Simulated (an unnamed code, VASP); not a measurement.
# Cross-check of PtSe2 between VASP and the unnamed code

Wanted: the spread between two codes on one cell, functional and k mesh. The cell is taken from a series of runs on this material, whose earlier steps may have relaxed, scaled, displaced or heated it; both programs get it as it stands.

Calculated with the unnamed code; plane waves, with VASP 6.6.1 beside it; PBE.

### Step 1. Set-up

The cell holds 3 atoms: 1 Pt and 2 Se. Cell: a = 3.748 Å, b = 3.748 Å, c = 17.620 Å, α = 90.0°, β = 90.0°, γ = 120.0°. Vacuum lies along c.

As a file:

```
Pt Se
1.0
     3.74839    0.00000    0.00000
    -1.87419    3.24620    0.00000
     0.00000    0.00000   17.62000
Pt Se
1 2
Direct
  0.33333 0.66667 0.50000
  0.00000 0.00000 0.57422
  0.66667 0.33333 0.42578
```

### Step 2. VASP: single point, PBE

With cell and atoms fixed, the geometry can't cause a difference; cores, projectors, grids and the points listed under the comparison can.

Lines of VASP's logs that name or quote its potential files are left out.

INCAR reads:

```
SYSTEM = PtSe2
PREC = Accurate
ENCUT = 500
EDIFF = 1E-06
NELM = 120
ISMEAR = -1
SIGMA = 0.05
LREAL = .FALSE.
ALGO = Normal
GGA = PE
NBANDS = 17
LASPH = .TRUE.
LORBIT = 11
LWAVE = .FALSE.
LCHARG = .FALSE.
ISIF = 2
GGA_COMPAT = .FALSE.
EFERMI = MIDGAP
```

POSCAR reads:

```
PtSe2
1.0
    3.7483871991     -0.0000000029      0.0000000000
   -1.8741935970      3.2461985391      0.0000000000
    0.0000000000      0.0000000000     17.6200000000
Pt Se
1 2
Direct
    0.3333333333      0.6666666667      0.5000000000
    0.0000000000      0.0000000000      0.5742150651
    0.6666666667      0.3333333333      0.4257849349
```

KPOINTS reads:

```
Automatic mesh
0
Gamma
8 8 1
0 0 0
```

The projector-augmented-wave data sets are Pt and Se (PBE family, release 64).

The run is started by

```bash
$ mpirun -np 1 vasp_std
```

Numbers of over 12 decimals in the logs are rounded to 6 here.

Output:

```text
[banner, memory and clock lines left out]
running    1 mpi-ranks, on    1 nodes
 distrk:  each k-point on    1 cores,    1 groups
 distr:  one band on    1 cores,    1 groups

 POSCAR found type information on POSCAR PtSe
 POSCAR found :  2 types and       3 ions
 LDA part: xc-table for (Slater+PW92), standard interpolation
 POSCAR, INCAR and KPOINTS ok, starting setup
 FFT: planning ... GRIDC
 FFT: planning ... GRID_SOFT
 FFT: planning ... GRID
 WAVECAR not read
 entering main loop
       N       E                     dE             d eps       ncg     rms          rms(c)
DAV:   1     0.149008453007E+03    0.14901E+03   -0.76908E+03   340   0.944E+02
DAV:   2    -0.179844314547E+01   -0.15081E+03   -0.14366E+03   475   0.173E+02
DAV:   3    -0.149382541944E+02   -0.13140E+02   -0.13040E+02   410   0.605E+01
DAV:   4    -0.151458259177E+02   -0.20757E+00   -0.20729E+00   429   0.861E+00
DAV:   5    -0.151494729517E+02   -0.36470E-02   -0.36467E-02   446   0.110E+00    0.119E+01
DAV:   6    -0.145179748496E+02    0.63150E+00   -0.49596E+00   397   0.201E+01    0.671E+00
DAV:   7    -0.143395419387E+02    0.17843E+00   -0.13272E+00   360   0.111E+01    0.315E+00
DAV:   8    -0.143000755713E+02    0.39466E-01   -0.91660E-02   418   0.283E+00    0.725E-01
DAV:   9    -0.142963858531E+02    0.36897E-02   -0.22203E-02   449   0.126E+00    0.204E-01
DAV:  10    -0.142965387599E+02   -0.15291E-03   -0.13956E-03   453   0.258E-01    0.140E-01
DAV:  11    -0.142966770879E+02   -0.13833E-03   -0.16298E-04   428   0.116E-01    0.607E-02
DAV:  12    -0.142966518161E+02    0.25272E-04   -0.18650E-04   422   0.125E-01    0.166E-02
DAV:  13    -0.142966676822E+02   -0.15866E-04   -0.15225E-05   378   0.221E-02    0.672E-03
DAV:  14    -0.142967001827E+02   -0.32500E-04   -0.22863E-05   377   0.215E-02    0.162E-02
DAV:  15    -0.142967038436E+02   -0.36609E-05   -0.34342E-06   389   0.918E-03    0.331E-03
DAV:  16    -0.142967121082E+02   -0.82646E-05   -0.11703E-06   330   0.418E-03    0.340E-03
DAV:  17    -0.142967168834E+02   -0.47752E-05   -0.74638E-07   336   0.628E-03    0.111E-03
DAV:  18    -0.142967237708E+02   -0.68874E-05   -0.46020E-07   324   0.324E-03    0.158E-03
DAV:  19    -0.142967257604E+02   -0.19896E-05   -0.32475E-08   357   0.125E-03    0.970E-04
DAV:  20    -0.142967298957E+02   -0.41354E-05   -0.17051E-07   290   0.164E-03    0.824E-04
DAV:  21    -0.142967301380E+02   -0.24226E-06   -0.54739E-09   350   0.432E-04
   1 F= -.14296730E+02 E0= -.14296730E+02  d E =-.350808E-06
```

Parts of OUTCAR (step 2):

```text
ion  position               nearest neighbor table
   1  0.333  0.667  0.500-   2 2.53   3 2.53   3 2.53   2 2.53   2 2.53   3 2.53
   2  0.000  0.000  0.574-   1 2.53   1 2.53   1 2.53
   3  0.667  0.333  0.426-   1 2.53   1 2.53   1 2.53

  LATTYP: Found a hexagonal cell.
 ALAT       =     3.7483871991
 C/A-ratio  =     4.7006883398

 Subroutine GETGRP returns: Found 12 space group operations
 (whereof  6 operations were pure point group operations)

The static configuration has the point symmetry C_3v.
 The point group associated with its full space group is D_3d.

 Found     10 irreducible k-points:

   k-points           NKPTS =     10   k-points in BZ     NKDIM =     10   number of bands    NBANDS=     17

   dimension x,y,z NGX =    28 NGY =   28 NGZ =  140
   dimension x,y,z NGXF=    56 NGYF=   56 NGZF=  280

   ENCUT  =  500.0 eV  36.75 Ry    6.06 a.u.   6.83  6.83 32.13*2*pi/ulx,y,z

   NELECT =      22.0000    total number of electrons

 k-points in reciprocal lattice and weights: Automatic mesh
   0.00000000  0.00000000  0.00000000       0.016
   0.12500000  0.00000000  0.00000000       0.094
   0.25000000  0.00000000  0.00000000       0.094
   0.37500000  0.00000000  0.00000000       0.094
   0.50000000  0.00000000  0.00000000       0.047
   0.12500000  0.12500000  0.00000000       0.094
   0.25000000  0.12500000  0.00000000       0.188
   0.37500000  0.12500000  0.00000000       0.188
   0.25000000  0.25000000  0.00000000       0.094
   0.37500000  0.25000000  0.00000000       0.094

 average (electrostatic) potential at core
       1 -76.6389       2 -60.6182       3 -60.6182

 E-fermi :  -1.8692

 k-point     1 :       0.0000    0.0000    0.0000
  band No.  band energies     occupation
    ...
      7      -5.3496      2.00000
      8      -3.7647      2.00000
      9      -3.1303      2.00000
     10      -2.5822      2.00000
     11      -2.5822      2.00000
     12       0.3691      0.00000
     13       0.3691      0.00000
     14       1.9362      0.00000
     15       2.7400      0.00000
     16       3.0730      0.00000
    ...

 k-point     2 :       0.1250    0.0000    0.0000
  band No.  band energies     occupation
    ...
      7      -5.4598      2.00000
      8      -4.2572      2.00000
      9      -2.8703      2.00000
     10      -2.6661      2.00000
     11      -2.5989      2.00000
     12      -0.5316      0.00000
     13       0.1570      0.00000
     14       2.4580      0.00000
     15       3.0202      0.00000
     16       3.5497      0.00000
    ...

 k-point     3 :       0.2500    0.0000    0.0000
  band No.  band energies     occupation
    ...
      7      -5.5742      2.00000
      8      -4.7344      2.00000
      9      -3.1454      2.00000
     10      -2.9367      2.00000
     11      -2.7620      2.00000
     12      -1.1860      0.00000
     13      -0.0242      0.00000
     14       2.9365      0.00000
     15       3.3714      0.00000
     16       3.6862      0.00000
    ...

  Total       -0.0277300     -0.0277300     -0.0084464     -0.0000000      0.0000000      0.0000000
  in kB       -0.2072212     -0.2072212     -0.0631187     -0.0000000      0.0000000      0.0000000
  external PRESSURE =      -0.1591870 kB  Pullay stress =       0.0000000 kB

  energy-cutoff  :      500.00
  volume of cell :      214.40
      direct lattice vectors                 reciprocal lattice vectors
     3.748387199 -0.000000003  0.000000000     0.266781404  0.154026315  0.000000000
    -1.874193597  3.246198539  0.000000000     0.000000000  0.308052631  0.000000000
     0.000000000  0.000000000 17.620000000     0.000000000  0.000000000  0.056753689

 POSITION                                       TOTAL-FORCE (eV/Angst)
 -----------------------------------------------------------------------------------
      0.00000      2.16413      8.81000         0.000000     -0.000000     -0.000000
      0.00000      0.00000     10.11767        -0.000000     -0.000000      0.002098
      1.87419      1.08207      7.50233         0.000000      0.000000     -0.002098
 -----------------------------------------------------------------------------------
    total drift:                                0.000000     -0.000000      0.000010

  FREE ENERGIE OF THE ION-ELECTRON SYSTEM (eV)
  ---------------------------------------------------
  free  energy   TOTEN  =       -14.2967301380 eV

  energy  without entropy=      -14.2967297872  energy(sigma->0) =      -14.29672996

 total charge
# of ion       s       p       d       tot
------------------------------------------
    1        0.669   0.681   7.985   9.336
    2        1.477   2.240   0.055   3.772
    3        1.477   2.240   0.055   3.772
--------------------------------------------------
tot          3.624   5.162   8.094  16.880

[... 3 further parts left out ...]
```

### Step 3. The unnamed code: single point, PBE

The unnamed code runs on its default PAW (the set named soft_2) files.

The same cell, functional, mesh and smearing now go to the unnamed code, which takes its cutoff from its data sets.

input.yaml reads:

```yaml
crystal:
  lattice:
    - [3.7483871991, -2.9e-09, 0.0]
    - [-1.874193597, 3.2461985391, 0.0]
    - [0.0, 0.0, 17.62]
  atoms:
    - { symbol: Pt, position: [0.3333333333, 0.6666666667, 0.5] }
    - { symbol: Se, position: [0.0, 0.0, 0.5742150651] }
    - { symbol: Se, position: [0.6666666667, 0.3333333333, 0.4257849349] }
kpoints:
  mp_grid: { grid: [8, 8, 1] }
  band_path:
    path:
      - [0.0, 0.0, 0.0]
      - [0.5, 0.0, 0.0]
      - [0.33333333, 0.33333333, 0.0]
      - [0.0, 0.0, 0.0]
    npoints: 20
scf:
  occupations: { method: fermi_dirac, width: 0.05 }
  n_extra_bands: 7
hamiltonian:
  xc: pbe
  pseudopotentials: { kind: paw }
output:
  forces: true
  stress: true
  populations: true
  write_bands: true
  write_density: true
  write_potential: true
  elf: true
  volumetric_format: npy
```

The run is started by

```bash
$ dft run input.yaml --threads 4 --pin off --max-ram 8192MiB --backend cpu --events-out ev --progress --plain --runs-dir out
```

Output:

```text
scf.n_extra_bands = 7 over 25 filled bands (N_el = 50.0): the run solves 32 bands
Engine: dft, x86_64-unknown-linux-gnu
Pseudopotentials: kind: paw
Pseudopotential: Pt, paw, valence charge 18, recommended cutoff 420 eV (normal), Pt.paw
Pseudopotential: Se, paw, valence charge 16, recommended cutoff 420 eV (normal), Se.paw
Functional definition: PBE
  parameter kappa = 0.804
  parameter beta = 0.066725
  exchange = pbe_x(kappa = kappa, mu = beta*pi^2/3)
  correlation = pbe_c(beta = beta)
Crystal: 3 atoms, lattice volume = 214.400 Å³
Basis set: ecut = 420 eV, 4175 PW (Γ), exchange–correlation on 54×54×240 points (8 copies of the dense FFT grid, shifted against one another)
Bands: 32, of which v1, the nominal top of the filled ones, is band 25 counted from 1 (24 counted from 0)
Symmetry: 12 space group operations
Space group: P-3m1 (ITA 164), of the structure as read, at distance tolerance 6.0e-5 Å
k-points: 10 of 64
Non-local potential: Pt, projectors of the file, l = 0: 3, l = 1: 2, l = 2: 2, l = 3: 1
Non-local potential: Se, projectors of the file, l = 0: 2, l = 1: 2, l = 2: 3, l = 3: 1
PAW form: soft (Blöchl's): semilocal exchange-correlation on the pseudo side does not see the compensation charge
PAW one-centre angular grid: Pt, 590 points (default); XC on 64 Gauss nodes
PAW one-centre angular grid: Se, 590 points (default); XC on 64 Gauss nodes
Initial density: superposition of atomic densities (neutral atoms: chi_scale 0, normalization atom), corrected by the library's trained network
Initial wavefunctions: pseudopotential atomic-orbital guess
Functional: x = pbe(κ = 0.804, μ = 0.219515), c = pbe(β = 0.066725)
SCF iter   1: F=—  HF=-23462.360917 eV  |F-HF|=—  |Δ(HF+E_count)|=         —  Δρ=1.67e-3  dr2=6.32e-3  ethr=1.77e-3  ⟨swp⟩=7.9  Hψ=1485  notcnv=0  defer=3
preconditioner: auto → Resta (q_TF=auto, 2.141 Å⁻¹)  ε∞=2.4  [insulator: Δε(μ)=1.412 eV  Ē_g=10.197 eV  σ=0.050 eV  W_gap=1.00  n_scr=42 (ndim 8)  ℏωp=11.9 eV  f_vac=0.674  D(μ)=0.00/eV (n_scr^D=0)  ε∞_Penn≈2.4  vacuum switching on, ρ_ref=7.5e-3 e/Å³]
SCF iter   2: F=—  HF=-23462.360746 eV  |F-HF|=—  |Δ(HF+E_count)|=   1.71e-4  Δρ=9.87e-4  dr2=3.47e-3  ethr=1.26e-5  ⟨swp⟩=2.3  Hψ=598  notcnv=0  defer=14
SCF iter   3: F=—  HF=-23462.360357 eV  |F-HF|=—  |Δ(HF+E_count)|=   3.89e-4  Δρ=4.93e-4  dr2=3.31e-4  ethr=6.94e-6  ⟨swp⟩=2.0  Hψ=373  notcnv=0  defer=14
SCF iter   4: F=—  HF=-23462.360514 eV  |F-HF|=—  |Δ(HF+E_count)|=   1.57e-4  Δρ=9.14e-5  dr2=1.93e-5  ethr=6.62e-7  ⟨swp⟩=2.0  Hψ=461  notcnv=0  defer=14
SCF iter   5: F=—  HF=-23462.360521 eV  |F-HF|=—  |Δ(HF+E_count)|=   7.07e-6  Δρ=3.48e-5  dr2=2.85e-6  ethr=3.86e-8  ⟨swp⟩=2.0  Hψ=409  notcnv=0  defer=14
SCF iter   6: F=—  HF=-23462.360522 eV  |F-HF|=—  |Δ(HF+E_count)|=   1.06e-6  Δρ=6.36e-6  dr2=1.12e-7  ethr=5.71e-9  ⟨swp⟩=2.0  Hψ=409  notcnv=0  defer=14
SCF iter   7: F=-23462.360522 eV  HF=-23462.360522 eV  |F-HF|=5.13e-9  |Δ(HF+E_count)|=   4.45e-8  Δρ=1.64e-6  dr2=7.47e-9  ethr=2.00e-10  ⟨swp⟩=17.3  Hψ=2452  notcnv=0
SCF 1 converged in 7 iterations: F = -23462.360522 eV  dr2 = 7.47e-9
  greatest PAW one-centre occupation: 1.000 electrons in one spin orbital (limit 2), on the Pt atom at site 0 (counted from 0), in its partial waves of l = 0
NSCF: frozen V_eff on 61 k-points
SCF converged after 7 iterations
Free energy (F): -23462.360522 eV
Harris-Foulkes:  -23462.360522 eV  (|F-HF|=5.13e-9)
Internal energy: -23462.360522 eV  (E = F + TS)
E sigma→0 (E₀):  -23462.360522 eV
Entropy (-TS):   -0.000000 eV (-0.000 meV/atom)
Fermi energy:    0.059667 eV
--- Per-component energies (eV) ---
  E_band       = -1592.895971
  E_kinetic    = 872.320105
  E_local      = -39327.904681  (includes V_loc(G=0)·N_el)
  E_nonlocal   = -990.867379
  E_hartree    = 19102.350551
  E_xc         = -469.370826
  E_vxc        = -498.061515  (∫ρ·V_xc dr)
  E_paw        = -13277.741942  (= ΣΔE_a)
  E_vpaw       = 146.927069  (= ΣTr[D̂ρ^β])
  E_aug_tail   = -0.001003  (compensation charges beyond the density's cutoff)
  E_ewald      = 10628.854654
  E_smearing   = -0.000000  (= −TS)
  E_closure    = 0.000000  (closes the sum)
  Σ components = -23462.360522   (vs F -23462.360522, Δ=0.00e0)
--- Forces (eV/Å), atoms counted from 1 ---
  atom   1  Pt     0.00000000     0.00000000     0.00000000
  atom   2  Se     0.00000000     0.00000000     0.00420296
  atom   3  Se     0.00000000     0.00000000    -0.00420296
  max |Σ_I F_I| component: 0.00e0 eV/Å
--- Stress (GPa, compression-positive) ---
       -0.002887       0.000000      -0.000000
        0.000000      -0.002887      -0.000000
       -0.000000      -0.000000       0.008284
  P = ⅓ Tr σ = 0.0008 GPa (0.008 kbar)
--- Band table (eV; the first three rows and the last of 10) ---
  k-point 0: bands = [... 21 lower, -1.8396, -1.2045, -0.6598, -0.6598, 2.2984, 2.2984, 3.8597, 4.6635, ... 3 higher]
  k-point 1: bands = [... 21 lower, -2.3326, -0.9451, -0.7406, -0.6755, 1.3980, 2.0863, 4.3801, 4.9386, ... 3 higher]
  k-point 2: bands = [... 21 lower, -2.8079, -1.2192, -1.0112, -0.8392, 0.7481, 1.9045, 4.8665, 5.2955, ... 3 higher]
  k-point 9: bands = [... 21 lower, -3.0521, -2.8196, -1.7255, -1.4886, 1.0725, 1.3827, 5.3154, 7.2471, ... 3 higher]
--- Löwdin populations: 3 sites ---
  site symbol       q [e]
     0     Pt     17.4467
     1     Se     16.1760
     2     Se     16.1760
  spilling = 0.004026 (of n_electrons = 50.000000)
```

It took 3.2 s on 4 threads of Intel Xeon Platinum 8559C (Emerald Rapids), shared host; peak memory 0.65 GiB.

### Step 4. Differences

Known differences besides the potentials themselves: the data sets hold 50 valence electrons in the unnamed code (on its default PAW (the set named soft_2) files) and 22 in VASP; the cutoff is 420 eV in the unnamed code and 500 eV in VASP. Total energies have different zeros and are not compared.

The two programs side by side:

| quantity | unnamed code | VASP | difference |
| --- | --- | --- | --- |
| pressure (GPa) | 0.00 | -0.02 | +0.02 |
| gap on the k mesh (eV) | 1.408 | 1.396 | +0.012 |

The largest component of a force difference here is 2 meV/Å. A gap on the mesh is an upper bound, since the band edges may lie between its points; neither run holds spin-orbit coupling, which can move the band edges of a compound of Pt. Where the cell holds vacuum, a pressure given here is an average over it and none of the material.

### Step 5. Summary of results

| Item | Value |
| --- | --- |
| difference in gap on the k mesh (single point, PBE) | 0.012 eV |

**Reading.** The difference in gap on the k mesh is 0.012 eV (single point, PBE), within the 0.08 eV picked in this series as the mark of a large difference. The data sets hold unlike numbers of valence electrons (50 in the unnamed code and 22 in VASP), so part of the differences may come from the potentials. Such differences can come from data sets, numerical settings and the points named under the comparisons, not from the functional's error against experiment.

[Lines on the potential files, build, host, timing and source positions are cut from VASP's logs without a mark.]

[Logs are printed without paths, hosts, clocks, repeated set-up lines and the standing remarks that a program may print on its own settings, such as how far it seeks lower states.]

[Hosts, paths, dates, database ids (printed as entryN), source tags and the programs' standing remarks are cut or masked in the printed files.]

[VASP runs that did not converge can be left out without a line of their own.]
